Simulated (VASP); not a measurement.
# InPt3 (Yixunite) (Pm-3m) in VASP: further runs

InPt3 (Yixunite) is run at these levels: r2SCAN; tasks: single point.

All numbers are computed with VASP 6.6.1; they aren't measurements. Logs are shortened: lines on timing, memory, paths and dates and some standing lists are left out, and cuts for length are marked.

### 1 The cell of the first run

Symmetry: Pm-3m, No. 221, cubic system. The conventional cell has a = 3.989 Å, b = 3.989 Å, c = 3.989 Å, α = 90.00°, β = 90.00°, γ = 90.00°. In (site symmetry m-3m) has 12 Pt at 2.82 Å within 3.7 Å. Pt (site symmetry 4/mmm) has 4 In at 2.82 Å and 8 Pt at 2.82 Å within 3.7 Å.

### 2 Single point, r2SCAN

Input file POSCAR:

```
InPt3
1.0
    3.9886347700      0.0000000000      0.0000000000
    0.0000000000      3.9886347700      0.0000000000
    0.0000000000      0.0000000000      3.9886347700
In Pt
1 3
Direct
    0.0000000000      0.0000000000      0.0000000000
    0.5000000000      0.5000000000      0.0000000000
    0.0000000000      0.5000000000      0.5000000000
    0.5000000000      0.0000000000      0.5000000000
```

Input file INCAR.step1:

```
ALGO = Normal
EDIFF = 1E-4
ENCUT = 520
GGA = PE
ISMEAR = -1
LASPH = True
LCHARG = False
LREAL = False
LWAVE = True
NBANDS = 30
NELM = 60
PREC = Accurate
SIGMA = 0.1
```

Input file INCAR.step2:

```
ALGO = Normal
EDIFF = 1E-6
ENCUT = 520
ISIF = 2
ISMEAR = -1
ISTART = 1
LASPH = True
LCHARG = False
LMIXTAU = True
LREAL = False
LWAVE = False
METAGGA = R2SCAN
NBANDS = 30
NELM = 60
PREC = Accurate
SIGMA = 0.1
```

Input file KPOINTS:

```
k-points
0
Gamma
  8 8 8
```

Potentials or basis: VASP PAW PBE potentials, release 64 (In_d, Pt).

On the command line:

```sh
$ cat potpaw_PBE.64/In_d/POTCAR potpaw_PBE.64/Pt/POTCAR > POTCAR
$ cp INCAR.step1 INCAR
$ mpirun -np 1 vasp_std > vasp.out
$ cp INCAR.step2 INCAR
$ mpirun -np 1 vasp_std > vasp.out
```

OUTCAR:

```text
EDIFF = 1E-6
   ENCUT = 520
   ISIF = 2
   ISMEAR = -1
   ISTART = 1
   LASPH = True
   LREAL = False
   METAGGA = R2SCAN
   NELM = 60
   PREC = Accurate

 ion  position               nearest neighbor table
   1  0.000  0.000  0.000-   2 2.82   3 2.82   4 2.82   3 2.82   4 2.82   2 2.82   3 2.82   3 2.82
                             2 2.82   4 2.82   4 2.82   2 2.82
   2  0.500  0.500  0.000-   1 2.82   3 2.82   4 2.82   3 2.82   4 2.82   1 2.82   4 2.82   4 2.82
                             1 2.82   3 2.82   3 2.82   1 2.82
   3  0.000  0.500  0.500-   1 2.82   2 2.82   4 2.82   1 2.82   2 2.82   1 2.82   4 2.82   1 2.82
                             2 2.82   4 2.82   2 2.82   4 2.82
   4  0.500  0.000  0.500-   1 2.82   2 2.82   3 2.82   1 2.82   2 2.82   2 2.82   3 2.82   2 2.82
                             1 2.82   3 2.82   1 2.82   3 2.82

  LATTYP: Found a simple cubic cell.
 ALAT       =     3.9886347700

  Lattice vectors:

 A1 = (   3.9886347700,   0.0000000000,   0.0000000000)
 A2 = (   0.0000000000,   3.9886347700,   0.0000000000)
 A3 = (   0.0000000000,   0.0000000000,   3.9886347700)

Analysis of symmetry for initial positions (statically):
=====================================================================
 Subroutine PRICEL returns:
 Original cell was already a primitive cell.

 Routine SETGRP: Setting up the symmetry group for a
 simple cubic supercell.

 Subroutine GETGRP returns: Found 48 space group operations
 (whereof 48 operations were pure point group operations)
 out of a pool of 48 trial point group operations.

The static configuration has the point symmetry O_h .

Analysis of symmetry for dynamics (positions and initial velocities):
=====================================================================
 Subroutine PRICEL returns:
 Original cell was already a primitive cell.

 Routine SETGRP: Setting up the symmetry group for a
 simple cubic supercell.

 Subroutine GETGRP returns: Found 48 space group operations
 (whereof 48 operations were pure point group operations)
 out of a pool of 48 trial point group operations.

The dynamic configuration has the point symmetry O_h .

 Subroutine INISYM returns: Found 48 space group operations
 (whereof 48 operations are pure point group operations),
 and found     1 'primitive' translations

----------------------------------------------------------------------------------------
[... 90 lines left out ...]
   ICHARG =      0    charge: 1-file 2-atom 10-const
   ISPIN  =      1    spin polarized calculation?
   LNONCOLLINEAR =      F non collinear calculations
   LSORBIT =      F    spin-orbit coupling
   LASPH  =      T    aspherical Exc in radial PAW
   ENCUT  =  520.0 eV  38.22 Ry    6.18 a.u.   7.42  7.42  7.42*2*pi/ulx,y,z
   NELM   =     60;   NELMIN=  2; NELMDL=  0     # of ELM steps
   EDIFF  = 0.1E-05   stopping-criterion for ELM
   LREAL  =      F    real-space projection
   EDIFFG = 0.1E-04   stopping-criterion for IOM
   NSW    =      0    number of steps for IOM
   IBRION =     -1    ionic relax: 0-MD 1-quasi-New 2-CG
   NFREE  =      0    steps in history (QN), initial steepest desc. (CG)
   ISIF   =      2    stress and relaxation
   ISYM   =      2    0-nonsym 1-usesym 2-fastsym
   POTIM  = 0.5000    time-step for ionic-motion
   TEBEG  =    0.0;   TEEND  =   0.0 temperature during run
   PSTRESS=    0.0 pullay stress
   NELECT =      43.0000    total number of electrons
   NUPDOWN=      -1.0000    fix difference up-down
   EMIN   =  10.00;   EMAX   =-10.00  energy-range for DOS
   EFERMI =   0.00;   METHOD = LEGACY
   ISMEAR =    -1;   SIGMA  =   0.10  broadening in eV -4-tet -1-fermi 0-gaus
   EFERMI_NEDOS =   21; number of points for ismear=-14 and -15
   IALGO  =     38    algorithm
   IMIX   =      4    mixing-type and parameters
     AMIX     =   0.40;   BMIX     =  1.00
     AMIX_MAG =   1.60;   BMIX_MAG =  1.00
  volume/ion in A,a.u.               =      15.86       107.06
  Fermi-wavevector in a.u.,A,eV,Ry     =   1.437938  2.717308 28.132285  2.067665
  Thomas-Fermi vector in A             =   2.556960
   LORBIT       =      0    0 simple, 1 ext, 2 COOP (PROOUT), +10 PAW based schemes
   METAGGA = R2SCAN    functional components
   LHFCALC =     F    Hartree Fock is set to
   AEXX    =    0.0000 exact exchange contribution
   IVDW    =     0    specifies the selected vdW correction
   LEPSILON=     F    determine dielectric tensor
   LRPA    =     F    only Hartree local field effects (RPA)
 non-spin polarized calculation
  energy-cutoff  :      520.00
  volume of cell :       63.46
 maximum number of plane-waves:      1743
 NGX is ok and might be reduce to    30
   NGX = 15   NGY = 15   NGZ = 15

 number of electron      43.0000022 magnetization

 Free energy of the ion-electron system (eV)
  ---------------------------------------------------
  ext. energy  EPLUGINS =         0.00000000
  ---------------------------------------------------
  free energy    TOTEN  =      -178.81800314 eV

  energy without entropy =     -178.73025567  energy(sigma->0) =     -178.77412941

 E-fermi :  11.0149     XC(G=0): -14.1931

 val. band max:       11.0017944601   @ k =   0.3750   0.2500   0.2500
 cond. band min:      11.0225654574   @ k =   0.2500   0.2500   0.1250
 fundamental gap:      0.0207709973
 Fermi energy:        11.0148875063

 k-point     1 :       0.0000    0.0000    0.0000
  band No.  band energies     occupation
      1      -3.9674      2.00000
      2      -3.9674      2.00000
      3      -3.9125      2.00000
      4      -3.9125      2.00000
      5      -3.9125      2.00000
      6       0.0784      2.00000
[... 781 lines left out ...]
     29      21.3492      0.00000
     30      22.9573      0.00000

 [... further k-points ...]
[... 5 lines left out ...]
  --------------------------------------------------------------------------------------
  -------------------------------------------------------------------------------------
  Total        2.1442240      2.1442240      2.1442240      0.0000000      0.0000000      0.0000000
  in kB       54.1387116     54.1387116     54.1387116      0.0000000      0.0000000      0.0000000
  external PRESSURE =      54.1387116 kB  Pullay stress =       0.0000000 kB

 VOLUME and BASIS-vectors are now :
 -----------------------------------------------------------------------------
  energy-cutoff  :      520.00
  volume of cell :       63.46
      direct lattice vectors                 reciprocal lattice vectors
     3.988634770  0.000000000  0.000000000     0.250712351  0.000000000  0.000000000
     0.000000000  3.988634770  0.000000000     0.000000000  0.250712351  0.000000000
     0.000000000  0.000000000  3.988634770     0.000000000  0.000000000  0.250712351

 POSITION                                       TOTAL-FORCE (eV/Angst)
 -----------------------------------------------------------------------------------
      0.00000      0.00000      0.00000         0.000000      0.000000      0.000000
      1.99432      1.99432      0.00000         0.000000      0.000000      0.000000
      0.00000      1.99432      1.99432         0.000000      0.000000      0.000000
      1.99432      0.00000      1.99432         0.000000      0.000000      0.000000
 -----------------------------------------------------------------------------------
    total drift:                                0.000000      0.000000     -0.000000

  FREE ENERGIE OF THE ION-ELECTRON SYSTEM (eV)
  ---------------------------------------------------
  free  energy   TOTEN  =      -178.8180031361 eV

  energy  without entropy=     -178.7302556746  energy(sigma->0) =     -178.77412941
```

OSZICAR.step1:

```text
N       E                     dE             d eps       ncg     rms          rms(c)
DAV:   1     0.382532207590E+03    0.38253E+03   -0.20242E+04  2144   0.174E+03
DAV:   2     0.106875220433E+02   -0.37184E+03   -0.34983E+03  2258   0.443E+02
DAV:   3    -0.223758972655E+02   -0.33063E+02   -0.31902E+02  2310   0.122E+02
DAV:   4    -0.233353198510E+02   -0.95942E+00   -0.95659E+00  2446   0.197E+01
DAV:   5    -0.233743503398E+02   -0.39030E-01   -0.39028E-01  3084   0.415E+00    0.182E+01
DAV:   6    -0.223559119622E+02    0.10184E+01   -0.27138E+00  2376   0.109E+01    0.925E+00
DAV:   7    -0.222507441362E+02    0.10517E+00   -0.12981E-01  2874   0.557E+00    0.424E+00
DAV:   8    -0.222337491457E+02    0.16995E-01   -0.34488E-02  3148   0.171E+00    0.473E-01
DAV:   9    -0.222324611616E+02    0.12880E-02   -0.59926E-03  2910   0.104E+00    0.136E-01
DAV:  10    -0.222324822391E+02   -0.21078E-04   -0.12271E-04  1650   0.862E-02
   1 F= -.22232482E+02 E0= -.22186092E+02  d E =-.927807E-01
```

It took 94 s on 1 thread of Intel Xeon 6975P-C (Granite Rapids), shared host; peak memory 0.21 GiB.

What came out:

* Free energy: -178.8180 eV
* Pressure: 5.4 GPa

Levels at points of the mesh, in eV from the Fermi level:
```csv
k point,band 18,band 19,band 20,band 21,band 22,band 23,band 24,band 25,band 26,band 27
"(0.00, 0.00, 0.00)",-0.05,0.39,0.39,0.39,0.52,0.52,0.52,6.19,7.44,7.44
"(0.50, 0.00, 0.00)",-2.15,-2.15,-2.06,-0.88,0.53,4.46,6.17,6.17,6.58,6.58
"(0.50, 0.50, 0.00)",-2.54,-1.96,-1.76,-1.62,-0.55,1.57,1.57,7.71,9.59,9.59
"(0.50, 0.50, 0.50)",-1.99,-1.68,-1.68,-0.21,0.05,0.05,0.05,3.52,4.50,4.50
```

Caveat: the PAW data sets were made with another functional, which shifts forces and pressure a little; spin-orbit coupling is left out, which moves the levels of the heavy elements.

[end of part 1 of 2]
